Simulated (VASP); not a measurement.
# CdIn3 (P6_3/mmc) in VASP: single point with PBEsol

Aim: the single point of CdIn3 with PBEsol.

All numbers are computed with VASP 6.6.1; they aren't measurements. Logs are shortened: lines on timing, memory, paths and dates and some standing lists are left out, and cuts for length are marked.

## Step 1: The cell of the first run

It takes space group P6_3/mmc (No. 194, hexagonal). Conventional cell: a = 6.536 Å, b = 6.536 Å, c = 5.547 Å, α = 90.00°, β = 90.00°, γ = 120.00°. Within 4.3 Å of Cd (site symmetry -6m2) lie 12 In at 3.27 to 3.35 Å. In (site symmetry mm2) has 8 In at 3.26 to 3.36 Å and 4 Cd at 3.27 to 3.35 Å within 4.3 Å.

## Step 2: Single point, PBEsol

INCAR reads:

```
  PREC = Accurate
  ENCUT = 520
  EDIFF = 1E-7
  ISMEAR = -1
  SIGMA = 0.05
  LREAL = False
  LASPH = True
  NELM = 100
  ALGO = Normal
  ISIF = 2
  LWAVE = False
  LCHARG = False
  GGA = PS
  NBANDS = 61
```

KPOINTS reads:

```
Automatic mesh
0
Gamma
  4 4 4
```

POSCAR reads:

```
CdIn3
1.0
    6.5355800000      0.0000000000      0.0000000000
   -3.2677900000      5.6599800000      0.0000000000
    0.0000000000      0.0000000000      5.5468100000
Cd In
2 6
Direct
    0.6666666667      0.3333333333      0.2500000000
    0.3333333333      0.6666666667      0.7500000000
    0.3339400000      0.1669700000      0.7500000000
    0.8330300000      0.1669700000      0.7500000000
    0.8330300000      0.6660600000      0.7500000000
    0.6660600000      0.8330300000      0.2500000000
    0.1669700000      0.8330300000      0.2500000000
    0.1669700000      0.3339400000      0.2500000000
```

Potentials or basis: VASP PAW PBE potentials, release 64 (Cd, In_d).

Launch:

```bash
> cat potpaw_PBE.64/Cd/POTCAR potpaw_PBE.64/In_d/POTCAR > POTCAR
> mpirun -np 1 vasp_std > vasp.out
```

OUTCAR:

```text
PREC = Accurate
   ENCUT = 520
   EDIFF = 1E-7
   ISMEAR = -1
   LREAL = False
   LASPH = True
   NELM = 100
   ISIF = 2
   GGA = PS

 ion  position               nearest neighbor table
   1  0.667  0.333  0.250-   8 3.27   8 3.27   7 3.27   6 3.27   6 3.27   7 3.27   4 3.35   4 3.35
                             3 3.35   3 3.35   5 3.35   5 3.35
   2  0.333  0.667  0.750-   5 3.27   5 3.27   4 3.27   3 3.27   3 3.27   4 3.27   7 3.35   7 3.35
                             6 3.35   6 3.35   8 3.35   8 3.35
   3  0.334  0.167  0.750-   4 3.26   5 3.26   2 3.27   2 3.27   4 3.27   5 3.27   1 3.35   1 3.35
                             8 3.36   8 3.36   7 3.36   7 3.36
   4  0.833  0.167  0.750-   3 3.26   5 3.26   2 3.27   2 3.27   3 3.27   5 3.27   1 3.35   1 3.35
                             8 3.36   8 3.36   6 3.36   6 3.36
   5  0.833  0.666  0.750-   3 3.26   4 3.26   2 3.27   2 3.27   4 3.27   3 3.27   1 3.35   1 3.35
                             7 3.36   6 3.36   6 3.36   7 3.36
   6  0.666  0.833  0.250-   7 3.26   8 3.26   1 3.27   1 3.27   7 3.27   8 3.27   2 3.35   2 3.35
                             5 3.36   5 3.36   4 3.36   4 3.36
   7  0.167  0.833  0.250-   6 3.26   8 3.26   1 3.27   1 3.27   6 3.27   8 3.27   2 3.35   2 3.35
                             5 3.36   5 3.36   3 3.36   3 3.36
   8  0.167  0.334  0.250-   6 3.26   7 3.26   1 3.27   1 3.27   7 3.27   6 3.27   2 3.35   2 3.35
                             4 3.36   4 3.36   3 3.36   3 3.36

  LATTYP: Found a hexagonal cell.
 ALAT       =     6.5355800000
 C/A-ratio  =     0.8487096784

  Lattice vectors:

 A1 = (   6.5355800000,   0.0000000000,   0.0000000000)
 A2 = (  -3.2677900000,   5.6599800000,   0.0000000000)
 A3 = (   0.0000000000,   0.0000000000,   5.5468100000)

Analysis of symmetry for initial positions (statically):
=====================================================================
 Subroutine PRICEL returns:
 Original cell was already a primitive cell.

 Routine SETGRP: Setting up the symmetry group for a
 hexagonal supercell.

 Subroutine GETGRP returns: Found 24 space group operations
 (whereof 12 operations were pure point group operations)
 out of a pool of 24 trial point group operations.

The static configuration has the point symmetry D_3d.
 The point group associated with its full space group is D_6h.

Analysis of symmetry for dynamics (positions and initial velocities):
=====================================================================
 Subroutine PRICEL returns:
 Original cell was already a primitive cell.

 Routine SETGRP: Setting up the symmetry group for a
 hexagonal supercell.

 Subroutine GETGRP returns: Found 24 space group operations
 (whereof 12 operations were pure point group operations)
 out of a pool of 24 trial point group operations.

[... 110 lines left out ...]
   PSTRESS=    0.0 pullay stress
   NELECT =     102.0000    total number of electrons
   NUPDOWN=      -1.0000    fix difference up-down
   EMIN   =  10.00;   EMAX   =-10.00  energy-range for DOS
   EFERMI =   0.00;   METHOD = LEGACY
   ISMEAR =    -1;   SIGMA  =   0.05  broadening in eV -4-tet -1-fermi 0-gaus
   EFERMI_NEDOS =   21; number of points for ismear=-14 and -15
   IALGO  =     38    algorithm
   IMIX   =      4    mixing-type and parameters
     AMIX     =   0.40;   BMIX     =  1.00
     AMIX_MAG =   1.60;   BMIX_MAG =  1.00
  volume/ion in A,a.u.               =      25.65       173.08
  Fermi-wavevector in a.u.,A,eV,Ry     =   1.296863  2.450716 22.883010  1.681854
  Thomas-Fermi vector in A             =   2.428292
   LORBIT       =      0    0 simple, 1 ext, 2 COOP (PROOUT), +10 PAW based schemes
   GGA     = PS    functional components
   LHFCALC =     F    Hartree Fock is set to
   AEXX    =    0.0000 exact exchange contribution
   IVDW    =     0    specifies the selected vdW correction
   LEPSILON=     F    determine dielectric tensor
   LRPA    =     F    only Hartree local field effects (RPA)
 non-spin polarized calculation
  energy-cutoff  :      520.00
  volume of cell :      205.18
 maximum number of plane-waves:      5542
 NGX is ok and might be reduce to    50
   NGX = 25   NGY = 25   NGZ = 21

 number of electron     102.0000031 magnetization

 Free energy of the ion-electron system (eV)
  ---------------------------------------------------
  ext. energy  EPLUGINS =         0.00000000
  ---------------------------------------------------
  free energy    TOTEN  =       -19.92028035 eV

  energy without entropy =      -19.90457911  energy(sigma->0) =      -19.91242973

 E-fermi :   6.1944     XC(G=0): -10.4583

 val. band max:        6.1005401618   @ k =   0.2500   0.0000   0.0000
 cond. band min:       6.3326516493   @ k =   0.2500   0.2500   0.2500
 fundamental gap:      0.2321114876
 Fermi energy:         6.1943679920

 k-point     1 :       0.0000    0.0000    0.0000
  band No.  band energies     occupation
      1      -8.6250      2.00000
      2      -8.5819      2.00000
      3      -8.5819      2.00000
      4      -8.5517      2.00000
      5      -8.5309      2.00000
      6      -8.4840      2.00000
[... 757 lines left out ...]
     60      10.4532      0.00000
     61      10.8511      0.00000

------------------------ aborting loop because EDIFF is reached ----------------------------------------

  FORCE on cell =-STRESS in cart. coord.  units (eV):
  Direction    XX          YY          ZZ          XY          YZ          ZX
  --------------------------------------------------------------------------------------
  -------------------------------------------------------------------------------------
  Total       -2.0205920     -2.0205932     -0.5094245      0.0000000     -0.0000000      0.0000000
  in kB      -15.7778162    -15.7778256     -3.9778467      0.0000000     -0.0000000      0.0000000
  external PRESSURE =     -11.8444962 kB  Pullay stress =       0.0000000 kB

 VOLUME and BASIS-vectors are now :
 -----------------------------------------------------------------------------
  energy-cutoff  :      520.00
  volume of cell :      205.18
      direct lattice vectors                 reciprocal lattice vectors
     6.535580000  0.000000000  0.000000000     0.153008608  0.088339535  0.000000000
    -3.267790000  5.659980000  0.000000000     0.000000000  0.176679070  0.000000000
     0.000000000  0.000000000  5.546810000     0.000000000  0.000000000  0.180283803

 POSITION                                       TOTAL-FORCE (eV/Angst)
 -----------------------------------------------------------------------------------
      3.26779      1.88666      1.38670         0.000000      0.000000      0.000000
     -0.00000      3.77332      4.16011        -0.000000      0.000000      0.000000
      1.63687      0.94505      4.16011         0.090798      0.052422     -0.000000
      4.89871      0.94505      4.16011        -0.090798      0.052422     -0.000000
      3.26779      3.76989      4.16011        -0.000000     -0.104844     -0.000000
      1.63092      4.71493      1.38670        -0.090798     -0.052422     -0.000000
     -1.63092      4.71493      1.38670         0.090798     -0.052422     -0.000000
      0.00000      1.89009      1.38670         0.000000      0.104844      0.000000
 -----------------------------------------------------------------------------------
    total drift:                               -0.000000      0.000000     -0.000000

  FREE ENERGIE OF THE ION-ELECTRON SYSTEM (eV)
  ---------------------------------------------------
  free  energy   TOTEN  =       -19.9202803498 eV

  energy  without entropy=      -19.9045791139  energy(sigma->0) =      -19.91242973
```

stdout:

```text
POSCAR found type information on POSCAR CdIn
 POSCAR found :  2 types and       8 ions
 scaLAPACK will be used
 -----------------------------------------------------------------------------
|                                                                             |
|                                                                             |
|     You enforced a specific xc type in the INCAR file but a different       |
|     I HOPE YOU KNOW WHAT YOU ARE DOING!                                     |
|                                                                             |
 -----------------------------------------------------------------------------

 LDA part: xc-table for (Slater+PW92), standard interpolation
 POSCAR, INCAR and KPOINTS ok, starting setup
 FFT: planning ... GRIDC
 FFT: planning ... GRID_SOFT
 FFT: planning ... GRID
 WAVECAR not read
 entering main loop
```

Run time: 3.3 min. Hardware: 1 thread of AMD EPYC 7R43 (Zen 3), shared host; peak memory 0.33 GiB.

Results:

* Free energy: -19.9203 eV
* Pressure: -1.2 GPa
* Largest force: 0.105 eV/Å
* Band gap on the k mesh: zero (band 51 reaches 7.28 eV, above the bottom of band 52 at 3.88 eV)

Forces on the atoms (eV/Å):
```
Cd   0.000  0.000  0.000
Cd   0.000  0.000  0.000
In   0.091  0.052  0.000
In  -0.091  0.052  0.000
In   0.000 -0.105  0.000
In  -0.091 -0.052  0.000
In   0.091 -0.052  0.000
In   0.000  0.105  0.000
```

Caveat: the PAW data sets were made with another functional, which shifts forces and pressure a little; spin-orbit coupling is left out, which moves the levels of the heavy elements.
